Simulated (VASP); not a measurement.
# Cu3Pt in VASP: notebook

The runs below take Cu3Pt through single point, molecular dynamics, with PBEsol.

Everything below comes from runs of VASP 6.6.1. Logs are shortened: lines on timing, memory, paths and dates and some standing lists are left out, and cuts for length are marked.

## (1) The cell of the first run

The typed cell holds 8 atoms: a = 7.420 Å, b = 3.710 Å, c = 3.710 Å, α = 90.00°, β = 90.00°, γ = 90.00°.

## (2) Single point, PBEsol

INCAR reads:

```
  ALGO = Normal
  EDIFF = 1E-6
  ENCUT = 520
  GGA = PS
  GGA_COMPAT = F
  ISIF = 2
  ISMEAR = 0
  LASPH = T
  LCHARG = F
  LREAL = F
  LWAVE = F
  NBANDS = 53
  NELM = 120
  PREC = Accurate
  SIGMA = 0.1
```

KPOINTS reads:

```
k-points
0
Gamma
  1 2 2
```

POSCAR reads:

```
Cu3Pt
1.0
    7.4200000000      0.0000000000      0.0000000000
    0.0000000000      3.7100000000      0.0000000000
    0.0000000000      0.0000000000      3.7100000000
Cu Pt
6 2
Direct
    0.0012057951      0.5010765499      0.5031334232
    0.2490524259     -0.0018671159      0.5008064690
    0.2499214286      0.5003946092      0.0025951482
    0.5007219677      0.4996086253      0.4985668464
    0.7498641509     -0.0002749326      0.5002264151
    0.7492613208      0.4999110512      0.0019479784
   -0.0006836927     -0.0007824798      0.0014630728
    0.4997436658      0.0000309973     -0.0006113208
```

Potentials or basis: VASP PAW PBE potentials, release 64 (Cu, Pt).

The run is started by

```sh
$ cat potpaw_PBE.64/Cu/POTCAR potpaw_PBE.64/Pt/POTCAR > POTCAR
$ mpirun -np 1 vasp_std > vasp.out
```

OUTCAR:

```text
EDIFF = 1E-6
   ENCUT = 520
   GGA = PS
   ISIF = 2
   ISMEAR = 0
   LASPH = T
   LREAL = F
   NELM = 120
   PREC = Accurate

 ion  position               nearest neighbor table
   1  0.001  0.501  0.503-   2 2.60   7 2.61   3 2.62   3 2.62   2 2.62   7 2.62   7 2.62   5 2.63
                             6 2.63   7 2.63   5 2.63   6 2.64
   2  0.249  0.998  0.501-   1 2.60   3 2.61   1 2.62   7 2.62   3 2.62   8 2.62   7 2.62   3 2.62
                             4 2.63   8 2.63   3 2.63   4 2.64
   3  0.250  0.500  0.003-   2 2.61   1 2.62   4 2.62   1 2.62   8 2.62   2 2.62   8 2.62   7 2.62
                             2 2.62   7 2.63   2 2.63   4 2.64
   4  0.501  0.500  0.499-   6 2.61   3 2.62   5 2.62   5 2.62   8 2.62   8 2.62   8 2.62   6 2.62
                             8 2.63   2 2.63   2 2.64   3 2.64
   5  0.750  1.000  0.500-   7 2.62   6 2.62   4 2.62   4 2.62   6 2.62   8 2.62   7 2.62   8 2.63
                             1 2.63   6 2.63   6 2.63   1 2.63
   6  0.749  0.500  0.002-   4 2.61   5 2.62   5 2.62   8 2.62   8 2.62   7 2.62   4 2.62   7 2.63
                             5 2.63   5 2.63   1 2.63   1 2.64
   7  0.999  0.999  0.001-   1 2.61   5 2.62   2 2.62   6 2.62   1 2.62   3 2.62   2 2.62   5 2.62
                             1 2.62   6 2.63   3 2.63   1 2.63
   8  0.500  0.000  0.999-   4 2.62   6 2.62   6 2.62   3 2.62   5 2.62   4 2.62   2 2.62   3 2.62
                             4 2.62   5 2.63   4 2.63   2 2.63

  LATTYP: Found a simple tetragonal cell.
 ALAT       =     3.7100000000
 C/A-ratio  =     2.0000000000

  Lattice vectors:

 A1 = (   0.0000000000,   3.7100000000,   0.0000000000)
 A2 = (   0.0000000000,   0.0000000000,   3.7100000000)
 A3 = (   7.4200000000,   0.0000000000,   0.0000000000)

Analysis of symmetry for initial positions (statically):
=====================================================================
 Subroutine PRICEL returns:
 Original cell was already a primitive cell.

 Routine SETGRP: Setting up the symmetry group for a
 simple tetragonal supercell.

 Subroutine GETGRP returns: Found  1 space group operations
 (whereof  1 operations were pure point group operations)
 out of a pool of 16 trial point group operations.

The static configuration has the point symmetry C_1 .

Analysis of symmetry for dynamics (positions and initial velocities):
=====================================================================
 Subroutine PRICEL returns:
 Original cell was already a primitive cell.

 Routine SETGRP: Setting up the symmetry group for a
 simple tetragonal supercell.

 Subroutine GETGRP returns: Found  1 space group operations
 (whereof  1 operations were pure point group operations)
 out of a pool of 16 trial point group operations.

[... 101 lines left out ...]
   PSTRESS=    0.0 pullay stress
   NELECT =      86.0000    total number of electrons
   NUPDOWN=      -1.0000    fix difference up-down
   EMIN   =  10.00;   EMAX   =-10.00  energy-range for DOS
   EFERMI =   0.00;   METHOD = LEGACY
   ISMEAR =     0;   SIGMA  =   0.10  broadening in eV -4-tet -1-fermi 0-gaus
   EFERMI_NEDOS =   21; number of points for ismear=-14 and -15
   IALGO  =     38    algorithm
   IMIX   =      4    mixing-type and parameters
     AMIX     =   0.40;   BMIX     =  1.00
     AMIX_MAG =   1.60;   BMIX_MAG =  1.00
  volume/ion in A,a.u.               =      12.77        86.15
  Fermi-wavevector in a.u.,A,eV,Ry     =   1.545932  2.921388 32.516645  2.389906
  Thomas-Fermi vector in A             =   2.651240
   LORBIT       =      0    0 simple, 1 ext, 2 COOP (PROOUT), +10 PAW based schemes
   GGA     = PS    functional components
   LHFCALC =     F    Hartree Fock is set to
   AEXX    =    0.0000 exact exchange contribution
   IVDW    =     0    specifies the selected vdW correction
   LEPSILON=     F    determine dielectric tensor
   LRPA    =     F    only Hartree local field effects (RPA)
 non-spin polarized calculation
 Gauss-broadening in eV      SIGMA  =   0.10
  energy-cutoff  :      520.00
  volume of cell :      102.13
 maximum number of plane-waves:      2778
 NGX is ok and might be reduce to    54
   NGX = 27   NGY = 13   NGZ = 13

 number of electron      86.0000179 magnetization

 Free energy of the ion-electron system (eV)
  ---------------------------------------------------
  ext. energy  EPLUGINS =         0.00000000
  ---------------------------------------------------
  free energy    TOTEN  =       -38.79266196 eV

  energy without entropy =      -38.62893148  energy(sigma->0) =      -38.71079672

 E-fermi :   7.6994     XC(G=0): -13.0724

 val. band max:        7.6781047162   @ k =   0.0000   0.0000   0.0000
 cond. band min:       7.7052609365   @ k =   0.0000   0.0000   0.5000
 fundamental gap:      0.0271562202
 Fermi energy:         7.6994025126

 k-point     1 :       0.0000    0.0000    0.0000
  band No.  band energies     occupation
      1      -1.2286      2.00000
      2       1.1414      2.00000
      3       1.9452      2.00000
      4       2.4985      2.00000
      5       2.4985      2.00000
      6       3.2725      2.00000
[... 213 lines left out ...]
     52      13.3425      0.00000
     53      17.0138      0.00000

------------------------ aborting loop because EDIFF is reached ----------------------------------------

  FORCE on cell =-STRESS in cart. coord.  units (eV):
  Direction    XX          YY          ZZ          XY          YZ          ZX
  --------------------------------------------------------------------------------------
  -------------------------------------------------------------------------------------
  Total       -3.6522734     -3.6540254     -3.6528178     -0.0020596      0.0016243     -0.0021716
  in kB      -57.2957145    -57.3231988    -57.3042549     -0.0323107      0.0254820     -0.0340678
  external PRESSURE =     -57.3077227 kB  Pullay stress =       0.0000000 kB

 VOLUME and BASIS-vectors are now :
 -----------------------------------------------------------------------------
  energy-cutoff  :      520.00
  volume of cell :      102.13
      direct lattice vectors                 reciprocal lattice vectors
     7.420000000  0.000000000  0.000000000     0.134770889  0.000000000  0.000000000
     0.000000000  3.710000000  0.000000000     0.000000000  0.269541779  0.000000000
     0.000000000  0.000000000  3.710000000     0.000000000  0.000000000  0.269541779

 POSITION                                       TOTAL-FORCE (eV/Angst)
 -----------------------------------------------------------------------------------
      0.00895      1.85899      1.86663        -0.057613     -0.050241     -0.028364
      1.84797      3.70307      1.85799         0.035826      0.027582      0.006934
      1.85442      1.85646      0.00963         0.020110     -0.031319     -0.028110
      3.71536      1.85355      1.84968        -0.044219     -0.002476      0.037758
      5.56399      3.70898      1.85584         0.022478      0.019452      0.020250
      5.55952      1.85467      0.00723         0.024010     -0.010876     -0.028819
      7.41493      3.70710      0.00543         0.016044      0.050272      0.015835
      3.70810      0.00011      3.70773        -0.016637     -0.002394      0.004516
 -----------------------------------------------------------------------------------
    total drift:                               -0.000050      0.000316     -0.002036

  FREE ENERGIE OF THE ION-ELECTRON SYSTEM (eV)
  ---------------------------------------------------
  free  energy   TOTEN  =       -38.7926619629 eV

  energy  without entropy=      -38.6289314834  energy(sigma->0) =      -38.71079672
```

OSZICAR:

```text
N       E                     dE             d eps       ncg     rms          rms(c)
DAV:   1     0.863306116846E+03    0.86331E+03   -0.37174E+04   440   0.267E+03
DAV:   2     0.947564432279E+02   -0.76855E+03   -0.73149E+03   429   0.532E+02
DAV:   3    -0.380817229903E+02   -0.13284E+03   -0.12348E+03   456   0.244E+02
[... 14 lines left out ...]
DAV:  18    -0.387926643393E+02    0.21761E-04   -0.51317E-05   627   0.183E-01    0.168E-02
DAV:  19    -0.387926621822E+02    0.21571E-05   -0.15430E-05   619   0.606E-02    0.906E-03
DAV:  20    -0.387926634539E+02   -0.12717E-05   -0.29476E-06   370   0.391E-02    0.137E-02
DAV:  21    -0.387926620355E+02    0.14184E-05   -0.94612E-07   265   0.295E-02    0.299E-03
DAV:  22    -0.387926619629E+02    0.72570E-07   -0.51207E-07   242   0.667E-03
   1 F= -.38792662E+02 E0= -.38710797E+02  d E =-.163730E+00
```

stdout:

```text
POSCAR found type information on POSCAR CuPt
 POSCAR found :  2 types and       8 ions
 scaLAPACK will be used
 -----------------------------------------------------------------------------
|                                                                             |
|                                                                             |
|     You enforced a specific xc type in the INCAR file but a different       |
|     I HOPE YOU KNOW WHAT YOU ARE DOING!                                     |
|                                                                             |
 -----------------------------------------------------------------------------

 LDA part: xc-table for (Slater+PW92), standard interpolation
 POSCAR, INCAR and KPOINTS ok, starting setup
 FFT: planning ... GRIDC
 FFT: planning ... GRID_SOFT
 FFT: planning ... GRID
 WAVECAR not read
 entering main loop
```

Wall time 23 s (1 thread of Intel Xeon 6975P-C (Granite Rapids), shared host); peak memory 0.2 GiB.

What came out:

* Free energy: -38.7927 eV
* Pressure: -5.7 GPa
* Largest force: 0.082 eV/Å
* Band gap on the k mesh: zero (bands 43 and 44 overlap by 0.11 eV)

Forces on the atoms (eV/Å):
```
Cu  -0.058 -0.050 -0.028
Cu   0.036  0.028  0.007
Cu   0.020 -0.031 -0.028
Cu  -0.044 -0.002  0.038
Cu   0.022  0.019  0.020
Cu   0.024 -0.011 -0.029
Pt   0.016  0.050  0.016
Pt  -0.017 -0.002  0.005
```

Levels at points of the mesh, in eV from the Fermi level:
| k point | band 40 | band 41 | band 42 | band 43 | band 44 | band 45 |
| --- | --- | --- | --- | --- | --- | --- |
| (0.00, 0.00, 0.00) | -0.08 | -0.02 | -0.02 | -0.02 | 2.14 | 2.14 |
| (0.00, 0.50, 0.00) | -1.20 | -1.01 | -0.08 | 0.01 | 0.01 | 0.94 |
| (0.00, 0.00, 0.50) | -1.20 | -1.01 | -0.08 | 0.01 | 0.01 | 0.94 |
| (0.00, 0.50, 0.50) | -0.38 | -0.38 | -0.10 | -0.10 | -0.10 | 0.01 |

Caveat: the k points lie up to 0.85 Å⁻¹ apart; the PAW data sets were made with another functional, which shifts forces and pressure a little; spin-orbit coupling is left out, which moves the levels of the heavy elements.

[end of part 1 of 2]
